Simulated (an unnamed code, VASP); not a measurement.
# Ni (Nickel): VASP beside the unnamed code, part 2 of 2

Aim: how closely do two programs agree when they are given the same cell, functional and k mesh? The cell is taken from a series of runs on this material, whose earlier steps may have relaxed, scaled, displaced or heated it; both programs get it as it stands.

VASP 6.6.1 and the unnamed code.

So far. Step 5 (unnamed code: single point, PBEsol, pair 2): The run ends at a pressure of -27.26 GPa.

**6. VASP: single point, PBEsol, pair 2**

Level of this step: PBEsol, spin-polarised from a ferromagnetic start (one magnetic atom a cell); plane waves and PAW (Ni) (VASP).

The same cell, functional, mesh and smearing now go to VASP, with its own data sets.

Input file INCAR:

```
SYSTEM = Ni
PREC = Accurate
ENCUT = 600
EDIFF = 1E-06
NELM = 200
ISMEAR = -1
SIGMA = 0.1
LREAL = .FALSE.
ALGO = Normal
GGA = PS
NBANDS = 12
ISPIN = 2
MAGMOM = 0.72
LASPH = .TRUE.
LMAXMIX = 4
LORBIT = 11
LWAVE = .FALSE.
LCHARG = .FALSE.
ISIF = 2
GGA_COMPAT = .FALSE.
```

Input file POSCAR:

```
Ni
1.0
    0.0000000000      1.8459608900      1.8459608900
    1.8459608900      0.0000000000      1.8459608900
    1.8459608900      1.8459608900      0.0000000000
Ni
1
Direct
    0.0000000000      0.0000000000      0.0000000000
```

Input file KPOINTS:

```
Automatic mesh
0
Gamma
21 21 21
0 0 0
```

PAW data sets: Ni (PBE family, release 64).

The run is started by

```
$ mpirun -np 1 vasp_std
```

Numbers of over 12 decimals in the logs are rounded to 6 here.

The log of the run:

```text
[banner, memory and clock lines left out]
running    1 mpi-ranks, on    1 nodes
[...]
[... a notice as in an earlier step ...]

 LDA part: xc-table for (Slater+PW92), standard interpolation
 POSCAR, INCAR and KPOINTS ok, starting setup
[...]
entering main loop
       N       E                     dE             d eps       ncg     rms          rms(c)
DAV:   1     0.332313880456E+02    0.33231E+02   -0.49765E+03 14092   0.115E+03
DAV:   2    -0.576523445979E+01   -0.38997E+02   -0.36668E+02 14412   0.178E+02
DAV:   3    -0.712161185891E+01   -0.13564E+01   -0.13390E+01 15812   0.363E+01
DAV:   4    -0.713350567920E+01   -0.11894E-01   -0.11890E-01 15796   0.310E+00
[...]
DAV:  10    -0.594123066160E+01    0.83710E-03   -0.10557E-03 21380   0.228E-01    0.528E-02
DAV:  11    -0.594119635213E+01    0.34309E-04   -0.15233E-04 18200   0.110E-01    0.336E-02
DAV:  12    -0.594119688346E+01   -0.53133E-06   -0.35513E-06 12488   0.187E-02
   1 F= -.59411969E+01 E0= -.59095199E+01  d E =-.633540E-01  mag=     0.6599
```

From OUTCAR (step 6):

```text
  Total       -2.1140171     -2.1140171     -2.1140171      0.0000000     -0.0000000     -0.0000000
  in kB     -269.2288468   -269.2288468   -269.2288468      0.0000000     -0.0000000     -0.0000000
  external PRESSURE =    -269.2288468 kB  Pullay stress =       0.0000000 kB

 POSITION                                       TOTAL-FORCE (eV/Angst)
 -----------------------------------------------------------------------------------
      0.00000      0.00000      0.00000        -0.000000     -0.000000      0.000000
 -----------------------------------------------------------------------------------
    total drift:                               -0.000000      0.000000      0.000000

  FREE ENERGIE OF THE ION-ELECTRON SYSTEM (eV)
  ---------------------------------------------------
  free  energy   TOTEN  =        -5.9411968835 eV

  energy  without entropy=       -5.8778428982  energy(sigma->0) =       -5.90951989

 magnetization (x)
# of ion       s       p       d       tot
------------------------------------------
    1       -0.006  -0.022   0.710   0.682

[... 1 part as in an earlier step ...]

[... 2 further parts left out ...]
[key lines of the parts left out:]
E-fermi :   7.2894
```

The run ends at a pressure of -26.92 GPa.

**7. Side by side**

What differs besides the data sets and the points named for the pairs above, as far as they apply: the data sets hold 18 valence electrons in the unnamed code (on its default PAW (the set named soft_2) files) and 10 in VASP. Total energies have different zeros and are not compared.

Compared:

| quantity | unnamed code | VASP | difference |
| --- | --- | --- | --- |
| pressure (GPa) | -27.26 | -26.92 | -0.34 |
| total moment (μB) | 0.68 | 0.66 | +0.02 |
| moment on Ni1 (μB) | 0.72 | 0.68 | +0.04 |

**8. The unnamed code: single point, PBEsol, pair 3**

A single point takes one fixed geometry, so differences don't come from the geometry; what else differs is listed under the comparison.

The cell is taken from a series of runs on this material, whose earlier steps may have relaxed, scaled, displaced or heated it; both programs get it as it stands.

Input file input.yaml:

```yaml
crystal:
  lattice:
    - [0.0, 1.84596089, 1.84596089]
    - [1.84596089, 0.0, 1.84596089]
    - [1.84596089, 1.84596089, 0.0]
  atoms:
    - { symbol: Ni, position: [0.0, 0.0, 0.0], spin: 0.3 }
magnetization:
  spin_polarized: true
kpoints:
  mp_grid: { grid: [21, 21, 21] }
hamiltonian:
  xc: pbesol
scf:
  occupations: { method: fermi_dirac, width: 0.1 }
  max_iter: 120
  convergence: { dr2_threshold: 1.0e-08 }
basis:
  ecutwfc: 420.0
output:
  stress: true
```

The run is started by

```
$ dft run input.yaml --threads 1 --pin off --max-ram 2560MiB --backend cpu --events-out ev --progress --plain --runs-dir out
```

The log of the run:

```text
[...]
Crystal: 1 atoms, lattice volume = 12.580 Å³
Basis set: ecut = 420 eV, 259 PW (Γ)
Bands: 14, of which v1, the nominal top of the filled ones, is band 9 counted from 1 (8 counted from 0)
Symmetry: 48 space group operations
[...]
k-points: 286 of 9261
[...]
Internal energy: -5804.713269 eV  (E = F + TS)
E sigma→0 (E₀):  -5804.744529 eV
Entropy (-TS):   -0.062521 eV (-62.521 meV/atom)
Fermi energy:    14.919091 eV
[...]
--- Stress (GPa, compression-positive) ---
      -27.259654      -0.000000      -0.000000
       -0.000000     -27.259654      -0.000000
        0.000000      -0.000000     -27.259654
  P = ⅓ Tr σ = -27.2597 GPa (-272.597 kbar)
[key lines of the parts left out:]
SCF converged after 10 iterations
Magnetization: 0.6764 μB (9.3382 up, 8.6618 down)
Free energy (F): -5804.775790 eV
```

The job ended after 6.8 s (1 thread of Arm Neoverse V2, shared host; peak memory 0.35 GiB).

The run ends at a pressure of -27.26 GPa.

**9. VASP: single point, PBEsol, pair 3**

The same cell, functional, mesh and smearing now go to VASP, with its own data sets.

INCAR is that of step 6.

POSCAR is that of step 6.

KPOINTS is that of step 6.

The run is started by

```
$ mpirun -np 1 vasp_std
```

The log of the run:

```text
[... set-up lines as in an earlier step ...]
 entering main loop
       N       E                     dE             d eps       ncg     rms          rms(c)
[... 12 cycles as in an earlier step ...]
   1 F= -.59411969E+01 E0= -.59095199E+01  d E =-.633540E-01  mag=     0.6599
```

From OUTCAR (step 9):

```text
[... 7 parts as in an earlier step ...]

[... 1 further part left out ...]
[key lines of the parts left out:]
E-fermi :   7.2894
```

The run ends at a pressure of -26.92 GPa.

**10. Comparison**

What differs besides the data sets and the points named for the pairs above, as far as they apply: the data sets hold 18 valence electrons in the unnamed code (on its default PAW (the set named soft_2) files) and 10 in VASP. Total energies have different zeros and are not compared.

Compared:

| quantity | unnamed code | VASP | difference |
| --- | --- | --- | --- |
| pressure (GPa) | -27.26 | -26.92 | -0.34 |
| total moment (μB) | 0.68 | 0.66 | +0.02 |
| moment on Ni1 (μB) | 0.72 | 0.68 | +0.04 |

**11. Summary of results**

| Item | Value |
| --- | --- |
| difference in total moment (single point, PBEsol, pair 1) | 0.016 μB |
| difference in total moment (single point, PBEsol, pair 2) | 0.017 μB |
| difference in total moment (single point, PBEsol, pair 3) | 0.017 μB |

In words: The difference in total moment is 0.016 μB (single point, PBEsol, pair 1). The data sets hold unlike numbers of valence electrons (18 in the unnamed code and 10 in VASP), so part of the differences may come from the potentials. Pairs 2 and 3 hold one cell, so they aren't independent. 2 further pairs of this series are not shown here. Such differences can come from data sets, numerical settings and the points named under the comparisons, not from the functional's error against experiment.

[Lines on the potential files, build, host, timing and source positions are cut from VASP's logs without a mark.]

[Logs are printed without paths, hosts, clocks, repeated set-up lines and the standing remarks that a program may print on its own settings, such as how far it seeks lower states.]

[Hosts, paths, dates, database ids (printed as entryN), source tags and the programs' standing remarks are cut or masked in the printed files.]

[VASP runs that did not converge can be left out without a line of their own.]
